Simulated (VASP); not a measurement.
# CdAu (Pm-3m) in VASP: further runs

One crystal, CdAu, is run at these levels: PBEsol; tasks: single point.

Program: VASP 6.6.1. These are calculated values, not measurements. Logs are shortened: lines on timing, memory, paths and dates and some standing lists are left out, and cuts for length are marked.

### Step 1. Starting point

The structure is cubic, space group Pm-3m (No. 221). Conventional cell: a = 3.401 Å, b = 3.401 Å, c = 3.401 Å, α = 90.00°, β = 90.00°, γ = 90.00°. Cd (site symmetry m-3m) is surrounded by 8 Au at 2.95 Å. Au (site symmetry m-3m) is surrounded by 8 Cd at 2.95 Å.

### Step 2. Single point, PBEsol

The input, INCAR:

```
  PREC = Accurate
  ENCUT = 520
  EDIFF = 1E-7
  ISMEAR = -1
  SIGMA = 0.1
  LREAL = False
  LASPH = True
  NELM = 100
  ALGO = Normal
  ISIF = 2
  LWAVE = False
  LCHARG = True
  GGA = PS
  LELF = True
  LVHAR = True
  NBANDS = 18
```

The input, KPOINTS:

```
Automatic mesh
0
Gamma
  7 7 7
```

The input, POSCAR:

```
CdAu
1.0
    3.4010073601      0.0000000000      0.0000000000
    0.0000000000      3.4010073601      0.0000000000
    0.0000000000      0.0000000000      3.4010073601
Cd Au
1 1
Direct
    0.5000000000      0.5000000000      0.5000000000
    0.0000000000      0.0000000000      0.0000000000
```

Potentials or basis: VASP PAW PBE potentials, release 64 (Cd, Au).

Started as:

```bash
cat potpaw_PBE.64/Cd/POTCAR potpaw_PBE.64/Au/POTCAR > POTCAR
mpirun -np 1 vasp_std > vasp.out
```

OUTCAR:

```text
PREC = Accurate
   ENCUT = 520
   EDIFF = 1E-7
   ISMEAR = -1
   LREAL = False
   LASPH = True
   NELM = 100
   ISIF = 2
   GGA = PS

 ion  position               nearest neighbor table
   1  0.500  0.500  0.500-   2 2.95   2 2.95   2 2.95   2 2.95   2 2.95   2 2.95   2 2.95   2 2.95

   2  0.000  0.000  0.000-   1 2.95   1 2.95   1 2.95   1 2.95   1 2.95   1 2.95   1 2.95   1 2.95

  LATTYP: Found a simple cubic cell.
 ALAT       =     3.4010073601

  Lattice vectors:

 A1 = (   3.4010073601,   0.0000000000,   0.0000000000)
 A2 = (   0.0000000000,   3.4010073601,   0.0000000000)
 A3 = (   0.0000000000,   0.0000000000,   3.4010073601)

Analysis of symmetry for initial positions (statically):
=====================================================================
 Subroutine PRICEL returns:
 Original cell was already a primitive cell.

 Routine SETGRP: Setting up the symmetry group for a
 simple cubic supercell.

 Subroutine GETGRP returns: Found 48 space group operations
 (whereof 48 operations were pure point group operations)
 out of a pool of 48 trial point group operations.

The static configuration has the point symmetry O_h .

Analysis of symmetry for dynamics (positions and initial velocities):
=====================================================================
 Subroutine PRICEL returns:
 Original cell was already a primitive cell.

 Routine SETGRP: Setting up the symmetry group for a
 simple cubic supercell.

 Subroutine GETGRP returns: Found 48 space group operations
 (whereof 48 operations were pure point group operations)
 out of a pool of 48 trial point group operations.

The dynamic configuration has the point symmetry O_h .

 Subroutine INISYM returns: Found 48 space group operations
 (whereof 48 operations are pure point group operations),
 and found     1 'primitive' translations

----------------------------------------------------------------------------------------

                                     Primitive cell

  volume of cell :      39.3389

  direct lattice vectors                    reciprocal lattice vectors
     3.401007360  0.000000000  0.000000000     0.294030531  0.000000000  0.000000000
     0.000000000  3.401007360  0.000000000     0.000000000  0.294030531  0.000000000
     0.000000000  0.000000000  3.401007360     0.000000000  0.000000000  0.294030531

  length of vectors
[... 75 lines left out ...]
   ENCUT  =  520.0 eV  38.22 Ry    6.18 a.u.   6.32  6.32  6.32*2*pi/ulx,y,z
   NELM   =    100;   NELMIN=  2; NELMDL= -5     # of ELM steps
   EDIFF  = 0.1E-06   stopping-criterion for ELM
   LREAL  =      F    real-space projection
   EDIFFG = 0.1E-05   stopping-criterion for IOM
   NSW    =      0    number of steps for IOM
   IBRION =     -1    ionic relax: 0-MD 1-quasi-New 2-CG
   NFREE  =      0    steps in history (QN), initial steepest desc. (CG)
   ISIF   =      2    stress and relaxation
   ISYM   =      2    0-nonsym 1-usesym 2-fastsym
   POTIM  = 0.5000    time-step for ionic-motion
   TEBEG  =    0.0;   TEEND  =   0.0 temperature during run
   PSTRESS=    0.0 pullay stress
   NELECT =      23.0000    total number of electrons
   NUPDOWN=      -1.0000    fix difference up-down
   EMIN   =  10.00;   EMAX   =-10.00  energy-range for DOS
   EFERMI =   0.00;   METHOD = LEGACY
   ISMEAR =    -1;   SIGMA  =   0.10  broadening in eV -4-tet -1-fermi 0-gaus
   EFERMI_NEDOS =   21; number of points for ismear=-14 and -15
   IALGO  =     38    algorithm
   IMIX   =      4    mixing-type and parameters
     AMIX     =   0.40;   BMIX     =  1.00
     AMIX_MAG =   1.60;   BMIX_MAG =  1.00
  volume/ion in A,a.u.               =      19.67       132.74
  Fermi-wavevector in a.u.,A,eV,Ry     =   1.368915  2.586875 25.496349  1.873929
  Thomas-Fermi vector in A             =   2.494837
   LORBIT       =      0    0 simple, 1 ext, 2 COOP (PROOUT), +10 PAW based schemes
   GGA     = PS    functional components
   LHFCALC =     F    Hartree Fock is set to
   AEXX    =    0.0000 exact exchange contribution
   IVDW    =     0    specifies the selected vdW correction
   LEPSILON=     F    determine dielectric tensor
   LRPA    =     F    only Hartree local field effects (RPA)
 non-spin polarized calculation
  energy-cutoff  :      520.00
  volume of cell :       39.34
 maximum number of plane-waves:      1069
 NGX is ok and might be reduce to    28
   NGX = 13   NGY = 13   NGZ = 13

 number of electron      22.9999993 magnetization

 Free energy of the ion-electron system (eV)
  ---------------------------------------------------
  ext. energy  EPLUGINS =         0.00000000
  ---------------------------------------------------
  free energy    TOTEN  =        -5.41825333 eV

  energy without entropy =       -5.39827209  energy(sigma->0) =       -5.40826271

 E-fermi :   5.4173     XC(G=0): -11.8862

 val. band max:        5.1245436397   @ k =   0.4286   0.4286   0.1429
 cond. band min:       5.4845389729   @ k =   0.4286   0.2857   0.2857
 fundamental gap:      0.3599953333
 Fermi energy:         5.4173294615

 k-point     1 :       0.0000    0.0000    0.0000
  band No.  band energies     occupation
      1      -3.7950      2.00000
      2      -3.7860      2.00000
      3      -3.7860      2.00000
      4      -3.1594      2.00000
      5      -3.1594      2.00000
      6      -3.1594      2.00000
[... 397 lines left out ...]
      5      -2.8515      2.00000
      6      -0.0361      2.00000
[... 10 lines left out ...]
     17      11.2892      0.00000
     18      12.6869      0.00000

------------------------ aborting loop because EDIFF is reached ----------------------------------------

  FORCE on cell =-STRESS in cart. coord.  units (eV):
  Direction    XX          YY          ZZ          XY          YZ          ZX
  --------------------------------------------------------------------------------------
  -------------------------------------------------------------------------------------
  Total       -1.7291467     -1.7291467     -1.7291467     -0.0000000      0.0000000      0.0000000
  in kB      -70.4238420    -70.4238420    -70.4238420     -0.0000000      0.0000000      0.0000000
  external PRESSURE =     -70.4238420 kB  Pullay stress =       0.0000000 kB

 VOLUME and BASIS-vectors are now :
 -----------------------------------------------------------------------------
  energy-cutoff  :      520.00
  volume of cell :       39.34
      direct lattice vectors                 reciprocal lattice vectors
     3.401007360  0.000000000  0.000000000     0.294030531  0.000000000  0.000000000
     0.000000000  3.401007360  0.000000000     0.000000000  0.294030531  0.000000000
     0.000000000  0.000000000  3.401007360     0.000000000  0.000000000  0.294030531

 POSITION                                       TOTAL-FORCE (eV/Angst)
 -----------------------------------------------------------------------------------
      1.70050      1.70050      1.70050         0.000000      0.000000      0.000000
      0.00000      0.00000      0.00000         0.000000      0.000000      0.000000
 -----------------------------------------------------------------------------------
    total drift:                                0.000000      0.000000      0.000000

  FREE ENERGIE OF THE ION-ELECTRON SYSTEM (eV)
  ---------------------------------------------------
  free  energy   TOTEN  =        -5.4182533256 eV

  energy  without entropy=       -5.3982720892  energy(sigma->0) =       -5.40826271
```

Run time: 9.5 s. Hardware: 1 thread of Intel Xeon Platinum 8559C (Emerald Rapids), shared host; peak memory 0.16 GiB.

Results:

* Free energy: -5.4183 eV
* Pressure: -7.0 GPa
* Band gap on the k mesh: none (metal or under the smearing width)

Levels at points of the mesh, in eV from the Fermi level:
```
           k point  band 8  band 9  band 10  band 11  band 12  band 13  band 14  band 15
(0.00, 0.00, 0.00)   -4.75   -3.57    -3.57    -3.57     4.66     4.66     4.66     7.37
```

Caveat: the PAW data sets were made with another functional, which shifts forces and pressure a little. The run has no spin-orbit coupling, so splittings on Au are missing.

### Step 3. Single point, PBEsol

This run uses another cell than the first one, of 20.13 Å³/atom, 1.023 times its volume.

The input, INCAR:

```
  PREC = Accurate
  ENCUT = 520
  EDIFF = 1E-6
  ISMEAR = -1
  SIGMA = 0.1
  LREAL = F
  LASPH = T
  NELM = 60
  ALGO = Normal
  ISIF = 2
  LWAVE = F
  LCHARG = T
  GGA = PS
  LELF = T
  LVHAR = T
  NBANDS = 18
```

KPOINTS is that of step 2.

The input, POSCAR:

```
CdAu
1.0
    3.4271699833      0.0000000000      0.0000000000
    0.0000000000      3.4271699833      0.0000000000
    0.0000000000      0.0000000000      3.4271699833
Cd Au
1 1
Direct
    0.5000000000      0.5000000000      0.5000000000
    0.0000000000      0.0000000000      0.0000000000
```

Potentials or basis: VASP PAW PBE potentials, release 64 (Cd, Au).

Started as:

```bash
cat potpaw_PBE.64/Cd/POTCAR potpaw_PBE.64/Au/POTCAR > POTCAR
mpirun -np 1 vasp_std > vasp.out
```

Run time: 11 s. Hardware: 1 thread of Intel Xeon Platinum 8559C (Emerald Rapids), shared host; peak memory 0.16 GiB.

The run converged. Its results:

```
Free energy            : -5.3737 eV
Pressure               : -8.7 GPa
Band gap on the k mesh : none (metal or under the smearing width)
```

Levels at points of the mesh, in eV from the Fermi level:
| k point | band 9 | band 10 | band 11 | band 12 | band 13 | band 14 |
| --- | --- | --- | --- | --- | --- | --- |
| (0.00, 0.00, 0.00) | -3.51 | -3.51 | -3.51 | 4.64 | 4.64 | 4.64 |

Caveat: the PAW data sets were made with another functional, which shifts forces and pressure a little. Spin-orbit coupling is left out, which matters for the levels of Au.
